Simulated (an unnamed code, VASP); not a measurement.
# MnSe in two plane-wave programs, part 2 of 2

Aim: how closely do two programs agree when they are given the same cell, functional and k mesh?  The cell comes out of the VASP series on this material, whose earlier steps may have relaxed, scaled or displaced it; both programs get it as it stands.

VASP 6.6.1 and the unnamed code.

So far: Starting point; VASP: relaxation of cell and atoms, PBE.

## Step 3: unnamed code: relaxation of cell and atoms, PBE

Level of this step: the unnamed code beside VASP: Kohn-Sham DFT, plane waves, PBE (unnamed code).

The unnamed code runs on its default PAW (the set named soft_2) files.

The same cell, functional, mesh and smearing now go to the unnamed code, which takes its cutoff from its data sets.

Input file input.yaml:

```yaml
crystal:
  lattice:
    - [0.0, 2.7004465793, 2.7004465793]
    - [2.7004465793, 0.0, 2.7004465793]
    - [5.3924705617, 5.3924705617, 0.0084225969]
  atoms:
    - { symbol: Se, position: [0.5, 0.5, 0.25] }
    - { symbol: Se, position: [0.5, 0.5, 0.75] }
    - { symbol: Mn, position: [0.0, 0.0, 0.0], spin: 4.0 }
    - { symbol: Mn, position: [0.0, 0.0, 0.5], spin: -4.0 }
hamiltonian:
  xc: pbe
  pseudopotentials: { kind: paw }
magnetization:
  spin_polarized: true
kpoints:
  mp_grid: { grid: [8, 8, 8] }
scf:
  occupations: { method: gaussian, width: 0.03 }
relax:
  f_tol: 0.01
  max_steps: 60
  cell: { stress_tol: 0.05 }
output:
  forces: true
  stress: true
```

The run is started by

```bash
> dft run input.yaml --threads 4 --pin off --max-ram 9216MiB --backend cpu --events-out ev --progress --plain --runs-dir out
```

Numbers of over 12 decimals in the logs are rounded to 6 here.

Output:

```text
Engine: dft, aarch64-unknown-linux-gnu
Pseudopotentials: kind: paw
Pseudopotential: Se, paw, valence charge 16, recommended cutoff 420 eV (normal), Se.paw
Pseudopotential: Mn, paw, valence charge 15, recommended cutoff 420 eV (normal), Mn.paw
Functional definition: PBE
  parameter kappa = 0.804
  parameter beta = 0.066725
  exchange = pbe_x(kappa = kappa, mu = beta*pi^2/3)
  correlation = pbe_c(beta = beta)
Crystal: 4 atoms, lattice volume = 78.587 Å³
Basis set: ecut = 420 eV, 1527 PW (Γ), exchange–correlation on 54×54×108 points (8 copies of the dense FFT grid, shifted against one another)
Bands: 42, of which v1, the nominal top of the filled ones, is band 31 counted from 1 (30 counted from 0)
Symmetry: 12 space group operations
Space group: R-3m (ITA 166), of the structure as read, at distance tolerance 4.3e-5 Å
Magnetic group: BNS 166.102 (UNI 1332), of the structure as read, at distance tolerance 4.3e-5 Å
k-points: 65 of 512
Non-local potential: Se, projectors of the file, l = 0: 2, l = 1: 2, l = 2: 3, l = 3: 1
Non-local potential: Mn, projectors of the file, l = 0: 3, l = 1: 2, l = 2: 3, l = 3: 1
PAW form: soft (Blöchl's): semilocal exchange-correlation on the pseudo side does not see the compensation charge
PAW one-centre angular grid: Se, 590 points (default); XC on 64 Gauss nodes
PAW one-centre angular grid: Mn, 590 points (default); XC on 64 Gauss nodes
Initial density: superposition of atomic densities (chi_scale 0.1, normalization cell, long waves kept (reshape's long-wave potential 0.00 eV rms))
Starting moments: Σ|m| = 8 μB on 2 of 4 sites
Starting magnetic order: antiferromagnet; a translation exchanges its spin sublattices: spin-degenerate at every k-point
Initial wavefunctions: pseudopotential atomic-orbital guess
Functional: x = pbe(κ = 0.804, μ = 0.219515), c = pbe(β = 0.066725)
SCF iter   1: F=—  HF=-18738.511572 eV  |F-HF|=—  |Δ(HF+E_count)|=         —  Δρ=8.15e-2 (↑8.15e-2 ↓8.15e-2)  dr2=1.93e1  dr2_m=5.47e-1  M=0.000 μB ∫|m|=8.044 μB  β_m=0.30  ethr=3.10e-3  ⟨swp⟩=4.8  Hψ=9329  notcnv=0  defer=3
Mixer restart at iter 1: flushing history
preconditioner: auto → Kerker (q_TF=auto, 2.623 Å⁻¹)  [metal: Δε(μ)=0.006 eV  Ē_g=8.118 eV  σ=0.030 eV  W_gap=0.11  n_scr=28 (ndim 8)  ℏωp=21.4 eV  f_vac=0.000  D(μ)=3.60/eV (n_scr^D=28)]
spin=Collinear: Kerker preconditioning applied to the charge; magnetization (m = ρ↑ − ρ↓) channel mixes plain (no charge-response kernel on spin).
SCF iter   2: F=—  HF=-18737.736975 eV  |F-HF|=—  |Δ(HF+E_count)|=   7.75e-1  Δρ=3.76e-2 (↑3.76e-2 ↓3.76e-2)  dr2=4.51e0  dr2_m=2.51e-1  M=0.000 μB ∫|m|=8.324 μB  β_m=0.41  ethr=3.10e-3  ⟨swp⟩=3.0  Hψ=5932  notcnv=0  defer=306
SCF iter   3: F=—  HF=-18737.454787 eV  |F-HF|=—  |Δ(HF+E_count)|=   2.82e-1  Δρ=1.43e-2 (↑1.43e-2 ↓1.43e-2)  dr2=5.68e-1  dr2_m=5.24e-2  M=0.000 μB ∫|m|=8.529 μB  β_m=0.60  ethr=3.10e-3  ⟨swp⟩=2.8  Hψ=4176  notcnv=0  defer=295
SCF iter   4: F=—  HF=-18737.289491 eV  |F-HF|=—  |Δ(HF+E_count)|=   1.65e-1  Δρ=6.91e-3 (↑6.91e-3 ↓6.91e-3)  dr2=6.98e-2  dr2_m=6.62e-3  M=0.000 μB ∫|m|=8.753 μB  β_m=0.80  ethr=9.16e-4  ⟨swp⟩=3.1  Hψ=4545  notcnv=0  defer=292
SCF iter   5: F=—  HF=-18737.356016 eV  |F-HF|=—  |Δ(HF+E_count)|=         —  Δρ=2.82e-3 (↑2.82e-3 ↓2.82e-3)  dr2=8.75e-3  dr2_m=4.34e-3  M=0.000 μB ∫|m|=8.851 μB  β_m=0.80  ethr=1.13e-4  ⟨swp⟩=3.1  Hψ=4341  notcnv=0  defer=290
Mixer restart at iter 5: flushing history
SCF iter   6: F=—  HF=-18737.355848 eV  |F-HF|=—  |Δ(HF+E_count)|=   1.68e-4  Δρ=1.14e-3 (↑1.14e-3 ↓1.14e-3)  dr2=9.56e-4  dr2_m=6.10e-4  M=0.000 μB ∫|m|=8.853 μB  β_m=0.90  ethr=1.41e-5  ⟨swp⟩=2.2  Hψ=4163  notcnv=0  defer=300
SCF iter   7: F=—  HF=-18737.355983 eV  |F-HF|=—  |Δ(HF+E_count)|=   1.36e-4  Δρ=6.06e-4 (↑6.06e-4 ↓6.06e-4)  dr2=8.49e-4  dr2_m=4.18e-5  M=0.000 μB ∫|m|=8.852 μB  β_m=0.74  ethr=1.54e-6  ⟨swp⟩=2.0  Hψ=5226  notcnv=0  defer=300
SCF iter   8: F=—  HF=-18737.355582 eV  |F-HF|=—  |Δ(HF+E_count)|=   4.02e-4  Δρ=1.74e-4 (↑1.74e-4 ↓1.74e-4)  dr2=6.87e-5  dr2_m=3.27e-6  M=0.000 μB ∫|m|=8.850 μB  β_m=0.87  ethr=1.37e-6  ⟨swp⟩=2.0  Hψ=5007  notcnv=0  defer=300
SCF iter   9: F=—  HF=-18737.355637 eV  |F-HF|=—  |Δ(HF+E_count)|=   5.53e-5  Δρ=6.77e-5 (↑6.77e-5 ↓6.77e-5)  dr2=8.46e-6  dr2_m=5.06e-7  M=0.000 μB ∫|m|=8.849 μB  β_m=0.78  ethr=1.11e-7  ⟨swp⟩=2.9  Hψ=4693  notcnv=0  defer=300
SCF iter  10: F=—  HF=-18737.355636 eV  |F-HF|=—  |Δ(HF+E_count)|=   5.12e-7  Δρ=3.39e-5 (↑3.39e-5 ↓3.39e-5)  dr2=2.85e-6  dr2_m=1.14e-7  M=0.000 μB ∫|m|=8.849 μB  β_m=0.89  ethr=1.36e-8  ⟨swp⟩=2.0  Hψ=4420  notcnv=0  defer=300
SCF iter  11: F=—  HF=-18737.355639 eV  |F-HF|=—  |Δ(HF+E_count)|=   2.41e-6  Δρ=9.21e-6 (↑9.21e-6 ↓9.21e-6)  dr2=1.57e-7  dr2_m=8.34e-9  M=0.000 μB ∫|m|=8.849 μB  β_m=0.94  ethr=4.60e-9  ⟨swp⟩=2.0  Hψ=3575  notcnv=0  defer=300
SCF iter  12: F=-18737.355639 eV  HF=-18737.355639 eV  |F-HF|=8.60e-9  |Δ(HF+E_count)|=   5.64e-8  Δρ=2.25e-6 (↑2.25e-6 ↓2.25e-6)  dr2=1.66e-8  dr2_m=1.39e-10  M=0.000 μB ∫|m|=8.849 μB  ethr=1.61e-10  ⟨swp⟩=2.1  Hψ=9559  notcnv=0
SCF 1 converged in 12 iterations: F = -18737.355639 eV  dr2 = 1.66e-8
  greatest PAW one-centre occupation: 1.003 electrons in one spin orbital (limit 2), on the Mn atom at site 3 (counted from 0), in its partial waves of l = 1
relax step   1: F+E_penalty+E_count = -18737.35563888 eV  Δ(F+E_penalty+E_count) = +0.000e0 eV  max|allowed force component| = 1.010e-28 eV/Å  Δτ_max = 0.0000 Å  P = +0.052 GPa  Ω = 78.587 Å³  (12 SCF iters, dr2 threshold 1.00e-7 eV, accepted)
[...]
relax step   2: F+E_penalty+E_count = -18737.35567889 eV  Δ(F+E_penalty+E_count) = -4.002e-5 eV  max|allowed force component| = 2.526e-29 eV/Å  Δτ_max = 0.0000 Å  P = -0.010 GPa  Ω = 78.658 Å³  energy of the carried Pulay correction = -1.747e-5 eV  (5 SCF iters, dr2 threshold 2.36e-8 eV, accepted)
[...]
relax step   3: F+E_penalty+E_count = -18737.35570545 eV  Δ(F+E_penalty+E_count) = -2.655e-5 eV  max|allowed force component| = 1.262e-29 eV/Å  Δτ_max = 0.0000 Å  P = -0.010 GPa  Ω = 78.658 Å³  stress off target by 1.97e-2 GPa  SCF on the basis re-selected at this cell (its energy is not comparable with the rows above)  (5 SCF iters)
basis re-selected at this cell: Δ(F+E_penalty+E_count) = -2.655e-5 eV, ΔP = -0.000 GPa vs the last step (what re-selecting the basis moved, of the pressure what is left beyond the Pulay correction that the steps carried, after the strain that the cell walked since its last selection, with what the two solves' SCF thresholds leave and, on support functions, any second-order correction that the steps lacked; it is no m [...]
SCF converged after 5 iterations
Magnetization: 0.0000 μB (31.0000 up, 31.0000 down)
Absolute magnetization: 8.8584 μB (∫|ρ↑−ρ↓|, with the PAW one-centre terms)
Spin contamination: 4.6539 ħ² per cell (⟨S²⟩ above its minimum at these occupations)
Per-site moments (μB) at R_I (Å): [(-1.2217276120014203e-15, 1.113408), (1.2766541644084829e-15, 1.113408), (4.164603, 1.113408), (-4.164603, 1.113408)]
Free energy (F): -18737.355705 eV
Harris-Foulkes:  -18737.355705 eV  (|F-HF|=3.64e-12)
Internal energy: -18737.355705 eV  (E = F + TS)
E sigma→0 (E₀):  -18737.355705 eV
Fermi energy:    11.542472 eV
--- Per-component energies (eV) ---
  E_band       = -1271.857985
  E_kinetic    = 838.202777
  E_local      = -8725.747234  (includes V_loc(G=0)·N_el)
  E_nonlocal   = -685.729635
  E_hartree    = 3982.462455
  E_xc         = -430.762529
  E_vxc        = -480.641513  (∫ρ·V_xc dr)
  E_paw        = -6437.961893  (= ΣΔE_a)
  E_vpaw       = -182.866067  (= ΣTr[D̂ρ^β])
  E_aug_tail   = -0.001117  (compensation charges beyond the density's cutoff)
  E_ewald      = -7277.818530
  E_smearing   = -0.000000  (= −TS)
  E_closure    = 0.000000  (closes the sum)
  Σ components = -18737.355705   (vs F -18737.355705, Δ=0.00e0)
--- Forces (eV/Å), atoms counted from 1 ---
  atom   1  Se    -0.00000000    -0.00000000     0.00000000
  atom   2  Se     0.00000000     0.00000000    -0.00000000
  atom   3  Mn     0.00000000     0.00000000     0.00000000
  atom   4  Mn     0.00000000     0.00000000     0.00000000
  max |Σ_I F_I| component: 5.10e-29 eV/Å
--- Stress (GPa, compression-positive) ---
       -0.010013       0.009662      -0.009662
        0.009662      -0.010013      -0.009662
       -0.009662      -0.009662      -0.010013
  P = ⅓ Tr σ = -0.0100 GPa (-0.100 kbar)
--- Relaxed structure (2 steps of the walk, 2 accepted, 1 SCFs on fresh bases) ---
  F+E_penalty+E_count = -18737.35570545 eV   max|allowed force component| = 1.262e-29 eV/Å   (the final SCF, on the basis selected at the relaxed cell)
  cell:  # Å, volume = 78.6582 Å³
    - [4.336808689942018e-19, 2.703716, 2.703716]
    - [2.703716, 1.3010426069826053e-18, 2.703716]
    - [5.389222, 5.389222, 0.018209]
  atoms:
    - { symbol: Se, position: [0.500000, 0.500000, 0.250000] }
    - { symbol: Se, position: [0.500000, 0.500000, 0.75] }
    - { symbol: Mn, position: [0, 0, 0] }
    - { symbol: Mn, position: [0, 0, 0.5] }
```

It took 12 s on 4 threads of Arm Neoverse V1, shared host; peak memory 0.64 GiB; 46 s of CPU time.

## Step 4: Side by side

Known differences besides the PAW data sets themselves: both relaxations stop at a tolerance, which leaves soft axes loose, and VASP keeps its plane-wave basis; the data sets hold 62 valence electrons in the unnamed code (default PAW (the set named soft_2) files) and 38 in VASP; the cutoff is 420 eV in the unnamed code and 450 eV in VASP; VASP leaves aspherical gradient terms in its spheres out (LASPH is not set), the unnamed code keeps them; the unnamed code adds a Pulay correction to the stress that steers its cell, VASP none; site moments are counted in spheres of each program's own size. Total energies have different zeros and are not compared.

The two programs side by side:

```
                                         quantity  unnamed  VASP  difference
                                      volume (Å³)   78.66  78.41     +0.31 %
edge a after relaxation, in the typed setting (Å)   3.824  3.817     +0.17 %
edge c after relaxation, in the typed setting (Å)   7.622  7.619     +0.04 %
                               moment on Mn4 (μB)   -4.17  -4.16        0.00
                               moment on Mn3 (μB)    4.17   4.16        0.00
```

The walks stopped with -0.01 GPa left in the unnamed code and 0.01 GPa in VASP; each walk ends within a tolerance, so the volume difference is uncertain by about these residues over the bulk modulus, most in soft cells.

## Step 5: unnamed code: relaxation of cell and atoms, PBEsol, DFT+U

The relaxed volume is the usual yardstick between codes: its relative difference is about their pressure difference at one cell divided by the bulk modulus. The cell compared in this pair holds 80.09 Å³, against 78.59 Å³ for the pair before.

The cell comes out of the VASP series on this material, whose earlier steps may have relaxed, scaled or displaced it; both programs get it as it stands.

input.yaml, the sections that differ from step 3:

```yaml
crystal:
  lattice:
    - [0.0, 2.7176407695, 2.7176407695]
    - [2.7176407695, 0.0, 2.7176407695]
    - [5.4265606847, 5.4265606847, 0.0087208543]
  atoms:
    - { symbol: Se, position: [0.5, 0.5, 0.25] }
    - { symbol: Se, position: [0.5, 0.5, 0.75] }
    - { symbol: Mn, position: [0.0, 0.0, 0.0], spin: 4.0 }
    - { symbol: Mn, position: [0.0, 0.0, 0.5], spin: -4.0 }
hamiltonian:
  xc: pbesol
  pseudopotentials: { kind: paw }
  hubbard: { sites: [{ species: Mn, l: d, u_eff: 3.9 }] }
# magnetization, kpoints, scf, relax, output: as in step 3
```

Output:

```text
Se: projections on atomic orbitals take those of the free atom [Ar] 3d10 4s2 4p4, of charge +0.00 (hamiltonian.pseudopotentials.projection_atoms); the dataset's partial waves leave at most 2.3e-6 of an orbital's norm unspanned inside its sphere
[...]
cell:  # Å, volume = 80.6468 Å³
    - [8.673617379884035e-19, 2.726321, 2.726321]
    - [2.726321, 0.0, 2.726321]
    - [5.434243, 5.434243, 0.018400]
  atoms:
    - { symbol: Se, position: [0.500000, 0.500000, 0.250000] }
    - { symbol: Se, position: [0.500000, 0.500000, 0.750000] }
    - { symbol: Mn, position: [0, 0, 0] }
    - { symbol: Mn, position: [0, 0, 0.5] }
[key lines of the parts left out:]
SCF converged after 6 iterations
Magnetization: 0.0000 μB (31.0000 up, 31.0000 down)
Free energy (F): -18585.349939 eV
Fermi energy:    11.088675 eV
P = ⅓ Tr σ = -0.0032 GPa (-0.032 kbar)
```

Elapsed: 20 s, on 4 threads; peak memory 0.76 GiB.

## Step 6: VASP: relaxation of cell and atoms, PBEsol, DFT+U

The same cell, functional, mesh and smearing now go to VASP, with its own data sets and cutoff.

Input file INCAR:

```
SYSTEM = MnSe
PREC = Accurate
ENCUT = 450
EDIFF = 1E-06
NELM = 100
ISMEAR = 0
SIGMA = 0.03
LREAL = .FALSE.
ALGO = Normal
GGA = PS
NBANDS = 27
ISPIN = 2
MAGMOM = 0 0 4 -4
LDAU = .TRUE.
LDAUTYPE = 2
LDAUL = -1 2
LDAUU = 0 3.9
LDAUJ = 0 0
LDAUPRINT = 1
LASPH = .TRUE.
LMAXMIX = 4
LORBIT = 11
LWAVE = .FALSE.
LCHARG = .FALSE.
KPAR = 4
IBRION = 2
NSW = 50
ISIF = 3
EDIFFG = -0.006
```

Input file POSCAR:

```
MnSe
1.0
    0.0000000000      2.7176407695      2.7176407695
    2.7176407695      0.0000000000      2.7176407695
    5.4265606847      5.4265606847      0.0087208543
Se Mn
2 2
Direct
    0.5000000000      0.5000000000      0.2500000000
    0.5000000000      0.5000000000      0.7500000000
    0.0000000000      0.0000000000      0.0000000000
    0.0000000000      0.0000000000      0.5000000000
```

Input file KPOINTS:

```
Automatic mesh
0
Gamma
8 8 8
0 0 0
```

The projector-augmented-wave data sets are Se and Mn_pv (PBE family, release 64).

The run is started by

```bash
> mpirun -np 4 vasp_std
```

Output:

```text
[banner, memory and clock lines left out]
running    4 mpi-ranks, on    1 nodes
[...]
|                                                                             |
|               ----> ADVICE to this user running VASP <----                  |
|                                                                             |
|     You enforced a specific xc type in the INCAR file but a different       |
|     [... a line on the potential file left out ...]
|     I HOPE YOU KNOW WHAT YOU ARE DOING!                                     |
|                                                                             |

 LDA part: xc-table for (Slater+PW92), standard interpolation
 POSCAR, INCAR and KPOINTS ok, starting setup
[...]
entering main loop
       N       E                     dE             d eps       ncg     rms          rms(c)
DAV:   1     0.337779835874E+03    0.33778E+03   -0.19436E+04  7804   0.132E+03
DAV:   2     0.505779094759E+00   -0.33727E+03   -0.32648E+03  7120   0.378E+02
[...]
DAV:   4    -0.257744158865E+02    0.57852E-04   -0.84027E-05  8083   0.546E-02    0.523E-02
DAV:   5    -0.257743973106E+02    0.18576E-04   -0.44210E-05  7724   0.401E-02    0.215E-02
DAV:   6    -0.257743965771E+02    0.73358E-06   -0.38064E-06  6774   0.178E-02
   2 F= -.25774397E+02 E0= -.25774397E+02  d E =-.535511E-04  mag=    -0.0000
 trial-energy change:   -0.000054  1 .order   -0.000032   -0.000137    0.000072
 step:   0.7645(harm=  0.6554)  dis= 0.00000  next Energy=   -25.774405 (dE=-0.617E-04)
[...]
N       E                     dE             d eps       ncg     rms          rms(c)
DAV:   1    -0.257744965337E+02   -0.99223E-04   -0.19967E-03  8032   0.528E-01    0.987E-02
DAV:   2    -0.257743989397E+02    0.97594E-04   -0.34329E-04  8076   0.255E-01    0.862E-02
DAV:   3    -0.257744022063E+02   -0.32666E-05   -0.18523E-05  7674   0.317E-02    0.224E-02
DAV:   4    -0.257743991383E+02    0.30680E-05   -0.44347E-06  7988   0.128E-02    0.125E-02
DAV:   5    -0.257743979292E+02    0.12091E-05   -0.24179E-06  6151   0.950E-03    0.478E-03
DAV:   6    -0.257743979814E+02   -0.52195E-07   -0.22942E-07  3717   0.460E-03
   3 F= -.25774398E+02 E0= -.25774398E+02  d E =-.549554E-04  mag=     0.0000
[...]
reached required accuracy - stopping structural energy minimisation
```

OUTCAR, selected parts (step 6):

```text
  Total       -0.0020503     -0.0020503     -0.0020503     -0.0132213      0.0132213      0.0132213
  in kB       -0.0410759     -0.0410759     -0.0410759     -0.2648791      0.2648791      0.2648791
  external PRESSURE =      -0.0410759 kB  Pullay stress =       0.0000000 kB

 POSITION                                       TOTAL-FORCE (eV/Angst)
 -----------------------------------------------------------------------------------
      2.71410      2.71410      2.71949         0.000000     -0.000000     -0.000000
      5.42552      5.42552      2.72488         0.000000     -0.000000     -0.000000
      0.00000      0.00000      0.00000         0.000000      0.000000     -0.000000
      2.71141      2.71141      0.00539        -0.000000      0.000000      0.000000
 -----------------------------------------------------------------------------------
    total drift:                                0.000000      0.000000      0.000000

  FREE ENERGIE OF THE ION-ELECTRON SYSTEM (eV)
  ---------------------------------------------------
  free  energy   TOTEN  =       -25.7743979814 eV

  energy  without entropy=      -25.7743979814  energy(sigma->0) =      -25.77439798

 magnetization (x)
# of ion       s       p       d       tot
------------------------------------------
    1        0.000   0.000   0.000   0.000
    2        0.000   0.000   0.000   0.000
    3        0.026   0.022   4.445   4.494
    4       -0.026  -0.022  -4.445  -4.494
--------------------------------------------------
tot         -0.000   0.000   0.000  -0.000

[... 2 parts as in an earlier step ...]

[... 2 further parts left out ...]
[key lines of the parts left out:]
E-fermi :   5.2329
```

The PAW data sets were made with PBE, which is usual practice but a small mismatch for other functionals.

## Step 7: Differences

What differs besides the data sets and the points named for the pairs above, as far as they apply: U acts on the PAW sphere in VASP and on atomic orbitals in the unnamed code, so only states and trends compare; the unnamed code makes its cores anew for this functional, VASP keeps those of its PBE data sets. Total energies have different zeros and are not compared.

The two programs side by side:

```
                                         quantity  unnamed  VASP  difference
                                      volume (Å³)   80.65  79.97     +0.84 %
edge a after relaxation, in the typed setting (Å)   3.856  3.842     +0.35 %
edge c after relaxation, in the typed setting (Å)   7.685  7.669     +0.21 %
                               moment on Mn4 (μB)   -4.46  -4.49       +0.03
                               moment on Mn3 (μB)    4.46   4.49       -0.03
```

The walks stopped with 0.00 GPa left in the unnamed code and 0.00 GPa in VASP; each walk ends within a tolerance, so the volume difference is uncertain by about these residues over the bulk modulus, most in soft cells.

## Step 8: Outcome

| Property | Result |
| --- | --- |
| difference in volume (relaxation of cell and atoms, PBE) | 0.31 % |
| difference in moment on Mn4 (relaxation of cell and atoms, PBEsol, DFT+U) | 0.032 μB |
| difference in volume (relaxation of cell and atoms, PBEsol, DFT+U) | +0.8 % |

**Reading.** The difference in volume is 0.31 % (relaxation of cell and atoms, PBE), within the 1.2 % picked in this series as the mark of a large difference, as far as the stopping tolerances let one tell. Among the rows given in per cent, the largest difference of the relaxation of cell and atoms, PBEsol, DFT+U pair is in volume, +0.8 %. How closely two codes agree says nothing of how well the functional describes the real material.

[Lines on the potential files, build, host, timing and source positions are cut from VASP's logs without a mark.]

[Logs are printed without paths, hosts, clocks, repeated set-up lines and the standing remarks that a program may print on its own settings, such as how far it seeks lower states.]

[Hosts, paths, dates, database ids (printed as entryN), source tags and the programs' standing remarks are cut or masked in the printed files.]
